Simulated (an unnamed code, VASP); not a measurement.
# PIr2 in two plane-wave programs, part 2 of 2

One calculation is typed for both programs; each brings its own data sets and cutoff. How far apart do they land?  The cell comes out of the VASP series on this material, whose earlier steps may have relaxed, scaled or displaced it; both programs get it as it stands.

VASP 6.6.1 and the unnamed code.

So far: The structure; VASP: relaxation of cell and atoms, PBEsol, spin-orbit coupling.

### Step 3. The unnamed code: relaxation of cell and atoms, PBEsol, spin-orbit coupling

Level of this step: the unnamed code beside VASP: Kohn-Sham DFT, plane waves, PBEsol, spin-orbit coupling (unnamed code).

The unnamed code runs on its fully relativistic PAW (standard-fr) files.

The same cell, functional, mesh and smearing now go to the unnamed code, which takes its cutoff from its data sets.

File input.yaml:

```yaml
crystal:
  lattice:
    - [0.0, 2.7709687092, 2.7709687092]
    - [2.7709687092, 0.0, 2.7709687092]
    - [2.7709687092, 2.7709687092, 0.0]
  atoms:
    - { symbol: Ir, position: [0.75, 0.75, 0.75] }
    - { symbol: Ir, position: [0.25, 0.25, 0.25] }
    - { symbol: P, position: [0.0, 0.0, 0.0] }
hamiltonian:
  xc: pbesol
  pseudopotentials: { kind: paw_fr }
magnetization:
  noncollinear: true
  spin_orbit: true
kpoints:
  mp_grid: { grid: [10, 10, 10] }
scf:
  occupations: { method: methfessel_paxton, width: 0.15 }
relax:
  f_tol: 0.01
  max_steps: 60
  cell: { stress_tol: 0.05 }
output:
  forces: true
  stress: true
```

The run is started by

```
$ dft run input.yaml --threads 4 --pin off --max-ram 9216MiB --backend cpu --events-out ev --progress --plain --runs-dir out
```

Numbers of over 12 decimals in the logs are rounded to 6 here.

Log:

```text
Engine: dft, aarch64-unknown-linux-gnu
Pseudopotentials: kind: paw_fr
Pseudopotential: Ir, paw_fr, valence charge 17, recommended cutoff 420 eV (normal), Ir.paw#standard-fr
Pseudopotential: P, paw_fr, valence charge 5, recommended cutoff 420 eV (normal), P.paw#standard-fr
Functional definition: PBEsol
  exchange = pbesol_x
  correlation = pbesol_c
non-collinear run that drives no moment, with spin-orbit: no starting moment large enough to seed its density (crystal.atoms[].spin), no starting occupations that ask for one, no magnetisation constraint and no magnetic field, so the semilocal B_xc is pinned to zero
Crystal: 3 atoms, lattice volume = 42.552 Å³
Basis set: ecut = 420 eV, 869 PW (Γ), exchange–correlation on 54×54×54 points (8 copies of the dense FFT grid, shifted against one another)
Bands: 48, of which v1, the nominal top of the filled ones, is band 39 counted from 1 (38 counted from 0)
Symmetry: 48 space group operations + 48 with time reversal
Magnetic group: BNS 225.117 (UNI 1619), of the structure as read, at distance tolerance 3.5e-5 Å
k-points: 47 of 1000
Projection manifold: j_resolved (fully-relativistic pseudo-atomic orbitals)
Non-local potential: Ir, projectors of the file, l = 0: 3, l = 1: 4, l = 2: 4, l = 3: 2
Non-local potential: P, projectors of the file, l = 0: 2, l = 1: 4, l = 2: 4
PAW form: soft (Blöchl's): semilocal exchange-correlation on the pseudo side does not see the compensation charge
PAW frozen core: Ir, regenerated for the run's functional, and the local potential with it (the file was generated under x = pbe(κ = 0.804, μ = 0.219515), c = pbe(β = 0.066725))
PAW frozen core: P, regenerated for the run's functional, and the local potential with it (the file was generated under x = pbe(κ = 0.804, μ = 0.219515), c = pbe(β = 0.066725))
PAW one-centre angular grid: Ir, 590 points (default); XC on 64 Gauss nodes
PAW one-centre angular grid: P, 110 points (default); XC on 64 Gauss nodes
Initial density: superposition of atomic densities (chi_scale 0.1, normalization cell, long waves kept (reshape's long-wave potential 0.00 eV rms))
Initial wavefunctions: pseudopotential atomic-orbital guess
Functional: x = pbesol(κ = 0.804, μ = 0.123457), c = pbesol(β = 0.046)
SCF iter   1: F=—  HF=-24401.988490 eV  |F-HF|=—  |Δ(HF+E_count)|=         —  Δρ=4.61e-2  dr2=4.32e-1  dr2_m=0.00e0 (ungated)  ethr=3.10e-3  |M|=0.00e0 ∫|m|=0.00e0 μB  |m|>n=0.0e0 m-floor=0.0e0 τ_xc=0.0e0  β_m=0.30  ⟨swp⟩=6.6  Hψ=5120  notcnv=0
preconditioner: auto → Kerker (q_TF=auto, 2.689 Å⁻¹)  [metal: Δε(μ)=0.023 eV  Ē_g=8.639 eV  σ=0.150 eV  W_gap=0.13  n_scr=14 (ndim 8)  ℏωp=27.3 eV  f_vac=0.000  D(μ)=1.08/eV (n_scr^D=8)]
spin=Noncollinear: Kerker preconditioning applied to the charge; magnetization (m_x, m_y, m_z) channels mix plain (no charge-response kernel on spin).
SCF iter   2: F=—  HF=-24401.915075 eV  |F-HF|=—  |Δ(HF+E_count)|=   7.34e-2  S|Δr|=    0.00e0  Δρ=3.50e-2  dr2=2.66e-1  dr2_m=0.00e0 (ungated)  ethr=1.11e-3  |M|=0.00e0 ∫|m|=0.00e0 μB  |m|>n=0.0e0 m-floor=0.0e0 τ_xc=0.0e0  β_m=0.65  ⟨swp⟩=1.0  Hψ=1316  notcnv=0
SCF iter   3: F=—  HF=-24401.808772 eV  |F-HF|=—  |Δ(HF+E_count)|=   1.06e-1  S|Δr|=    0.00e0  Δρ=4.96e-3  dr2=1.13e-2  dr2_m=0.00e0 (ungated)  ethr=6.82e-4  |M|=0.00e0 ∫|m|=0.00e0 μB  |m|>n=0.0e0 m-floor=0.0e0 τ_xc=0.0e0  β_m=0.82  ⟨swp⟩=2.6  Hψ=1712  notcnv=0
SCF iter   4: F=—  HF=-24401.806087 eV  |F-HF|=—  |Δ(HF+E_count)|=   2.69e-3  S|Δr|=    0.00e0  Δρ=2.00e-3  dr2=2.53e-3  dr2_m=0.00e0 (ungated)  ethr=2.89e-5  |M|=0.00e0 ∫|m|=0.00e0 μB  |m|>n=0.0e0 m-floor=0.0e0 τ_xc=0.0e0  β_m=0.88  ⟨swp⟩=2.0  Hψ=1529  notcnv=0
SCF iter   5: F=—  HF=-24401.805723 eV  |F-HF|=—  |Δ(HF+E_count)|=   3.64e-4  S|Δr|=    0.00e0  Δρ=8.29e-4  dr2=3.70e-4  dr2_m=0.00e0 (ungated)  ethr=6.49e-6  |M|=0.00e0 ∫|m|=0.00e0 μB  |m|>n=0.0e0 m-floor=0.0e0 τ_xc=0.0e0  β_m=0.94  ⟨swp⟩=2.0  Hψ=1348  notcnv=0
SCF iter   6: F=—  HF=-24401.805706 eV  |F-HF|=—  |Δ(HF+E_count)|=   1.64e-5  S|Δr|=    0.00e0  Δρ=1.68e-4  dr2=1.04e-5  dr2_m=0.00e0 (ungated)  ethr=9.50e-7  |M|=0.00e0 ∫|m|=0.00e0 μB  |m|>n=0.0e0 m-floor=0.0e0 τ_xc=0.0e0  β_m=0.97  ⟨swp⟩=2.0  Hψ=1524  notcnv=0
SCF iter   7: F=—  HF=-24401.805709 eV  |F-HF|=—  |Δ(HF+E_count)|=   3.14e-6  S|Δr|=    0.00e0  Δρ=2.14e-5  dr2=1.18e-7  dr2_m=0.00e0 (ungated)  ethr=2.66e-8  |M|=0.00e0 ∫|m|=0.00e0 μB  |m|>n=0.0e0 m-floor=0.0e0 τ_xc=0.0e0  β_m=0.98  ⟨swp⟩=2.0  Hψ=1560  notcnv=0  defer=24
SCF iter   8: F=-24401.805710 eV  HF=-24401.805710 eV  |F-HF|=3.35e-9  |Δ(HF+E_count)|=   1.55e-7  S|Δr|=    0.00e0  Δρ=3.44e-6  dr2=3.55e-9  dr2_m=0.00e0 (ungated)  ethr=2.56e-10  |M|=0.00e0 ∫|m|=0.00e0 μB  |m|>n=0.0e0 m-floor=0.0e0 τ_xc=0.0e0  ⟨swp⟩=4.0  Hψ=3519  notcnv=0
SCF 1 converged in 8 iterations: F = -24401.805710 eV  dr2 = 3.55e-9
  greatest PAW one-centre occupation: 1.000 electrons in one spin orbital (limit 2), on the Ir atom at site 1 (counted from 0), in its partial waves of l = 0
relax step   1: F+E_penalty+E_count = -24401.80570962 eV  Δ(F+E_penalty+E_count) = +0.000e0 eV  max|allowed force component| = 2.467e-17 eV/Å  Δτ_max = 0.0000 Å  P = -1.434 GPa  Ω = 42.552 Å³  (8 SCF iters, dr2 threshold 1.00e-7 eV, accepted)
[...]
relax step   2: F+E_penalty+E_count = -24401.80662336 eV  Δ(F+E_penalty+E_count) = -9.137e-4 eV  max|allowed force component| = 1.696e-16 eV/Å  Δτ_max = 0.0000 Å  P = +0.517 GPa  Ω = 42.275 Å³  energy of the carried Pulay correction = +1.085e-4 eV  (5 SCF iters, dr2 threshold 3.00e-7 eV, accepted)
[...]
relax step   3: F+E_penalty+E_count = -24401.80671122 eV  Δ(F+E_penalty+E_count) = -8.786e-5 eV  max|allowed force component| = 8.172e-17 eV/Å  Δτ_max = 0.0000 Å  P = -0.005 GPa  Ω = 42.348 Å³  energy of the carried Pulay correction = +7.981e-5 eV  (4 SCF iters, dr2 threshold 3.00e-7 eV, accepted)
[...]
relax step   4: F+E_penalty+E_count = -24401.80662858 eV  Δ(F+E_penalty+E_count) = +8.264e-5 eV  max|allowed force component| = 1.002e-16 eV/Å  Δτ_max = 0.0000 Å  P = -0.003 GPa  Ω = 42.348 Å³  stress off target by 3.27e-3 GPa  SCF on the basis re-selected at this cell (its energy is not comparable with the rows above)  (5 SCF iters)
basis re-selected at this cell: Δ(F+E_penalty+E_count) = +8.264e-5 eV, ΔP = +0.001 GPa vs the last step (what re-selecting the basis moved, of the pressure what is left beyond the Pulay correction that the steps carried, after the strain that the cell walked since its last selection, with what the two solves' SCF thresholds leave and, on support functions, any second-order correction that the steps lacked; it is no m [...]
SCF converged after 5 iterations
Stability not checked: this state was not tested for a lower state beside it, because cold or Methfessel-Paxton smearing, or corrected tetrahedra, fill the levels in a way that the test cannot read (fill_not_monotonic; see scf.lower_state_search)
Magnetization: |M| = 0.0000 μB,  M = (+0.0000, +0.0000, +0.0000) μB
Absolute magnetization: 0.0000 μB (∫|m|)
  site 0: m = (+0.0000, +0.0000, +0.0000) μB, |m| = 0.0000 μB  (R = 0.99 Å)
  site 1: m = (+0.0000, +0.0000, +0.0000) μB, |m| = 0.0000 μB  (R = 0.99 Å)
  site 2: m = (+0.0000, +0.0000, +0.0000) μB, |m| = 0.0000 μB  (R = 0.99 Å)
Free energy (F): -24401.806629 eV
Harris-Foulkes:  -24401.806629 eV  (|F-HF|=3.64e-12)
Internal energy: -24401.808354 eV  (E = F + TS)
E sigma→0 (E₀):  -24401.807060 eV
Entropy (-TS):   0.001726 eV (0.575 meV/atom)
Fermi energy:    20.626446 eV
--- Per-component energies (eV) ---
  E_band       = -272.989549
  E_kinetic    = 1328.977339
  E_local      = -2862.340072  (includes V_loc(G=0)·N_el)
  E_nonlocal   = 167.230591
  E_hartree    = 1115.360000
  E_xc         = -597.797127
  E_vxc        = -665.332889  (∫ρ·V_xc dr)
  E_paw        = -18781.935385  (= ΣΔE_a)
  E_vpaw       = -472.244620  (= ΣTr[D̂ρ^β])
  E_aug_tail   = 0.000139  (compensation charges beyond the density's cutoff)
  E_ewald      = -4771.890938
  E_core_change = 0.587098  (= ΣΔE_core)
  E_smearing   = 0.001726  (= −TS)
  E_closure    = 0.000000  (closes the sum)
  Σ components = -24401.806629   (vs F -24401.806629, Δ=0.00e0)
--- Forces (eV/Å), atoms counted from 1 ---
  atom   1  Ir    -0.00000000     0.00000000     0.00000000
  atom   2  Ir     0.00000000    -0.00000000    -0.00000000
  atom   3  P      0.00000000    -0.00000000    -0.00000000
  max |Σ_I F_I| component: 1.85e-17 eV/Å
--- Stress (GPa, compression-positive) ---
       -0.003273       0.000000       0.000000
        0.000000      -0.003273       0.000000
        0.000000       0.000000      -0.003273
  P = ⅓ Tr σ = -0.0033 GPa (-0.033 kbar)
--- Relaxed structure (3 steps of the walk, 3 accepted, 1 SCFs on fresh bases) ---
  F+E_penalty+E_count = -24401.80662858 eV   max|allowed force component| = 1.002e-16 eV/Å   (the final SCF, on the basis selected at the relaxed cell)
  cell:  # Å, volume = 42.3483 Å³
    - [0, 2.766530, 2.766530]
    - [2.766530, 0, 2.766530]
    - [2.766530, 2.766530, 0]
  atoms:
    - { symbol: Ir, position: [0.75, 0.75, 0.75] }
    - { symbol: Ir, position: [0.25, 0.25, 0.25] }
    - { symbol: P, position: [0, 0, 0] }
```

The job ended after 13 s (4 threads of Arm Neoverse V1, shared host; peak memory 0.56 GiB).

### Step 4. Side by side

Known differences besides the PAW data sets themselves: spin-orbit coupling enters by fully relativistic files in the unnamed code and inside the spheres in VASP; both relaxations stop at a tolerance, which leaves soft axes loose, and VASP keeps its plane-wave basis; the data sets hold 39 valence electrons in the unnamed code (fully relativistic PAW (standard-fr) files) and 23 in VASP; the cutoff is 420 eV in the unnamed code and 450 eV in VASP; the unnamed code makes its cores anew for this functional, VASP keeps those of its PBE data sets; the unnamed code adds a Pulay correction to the stress that steers its cell, VASP none. Total energies have different zeros and are not compared.

Both answers:

```csv
quantity,unnamed code,VASP,difference
volume (Å³),42.35,42.55,-0.48 %
"edge a after relaxation, in the typed setting (Å)",3.913,3.919,-0.16 %
```

The walks stopped with 0.00 GPa left in the unnamed code and -0.01 GPa in VASP; each walk ends within a tolerance, so the volume difference is uncertain by about these residues over the bulk modulus, most in soft cells.

### Step 5. Summary of results

| Quantity | Value |
| --- | --- |
| difference in volume (relaxation of cell and atoms, PBEsol, spin-orbit coupling) | -0.48 % |

In words: The difference in volume is -0.48 % (relaxation of cell and atoms, PBEsol, spin-orbit coupling), within the 1.2 % picked in this series as the mark of a large difference, as far as the stopping tolerances let one tell. How closely two codes agree says nothing of how well the functional describes the real material.

[Lines on the potential files, build, host, timing and source positions are cut from VASP's logs without a mark.]

[Logs are printed without paths, hosts, clocks, repeated set-up lines and the standing remarks that a program may print on its own settings, such as how far it seeks lower states.]

[Hosts, paths, dates, database ids (printed as entryN), source tags and the programs' standing remarks are cut or masked in the printed files.]
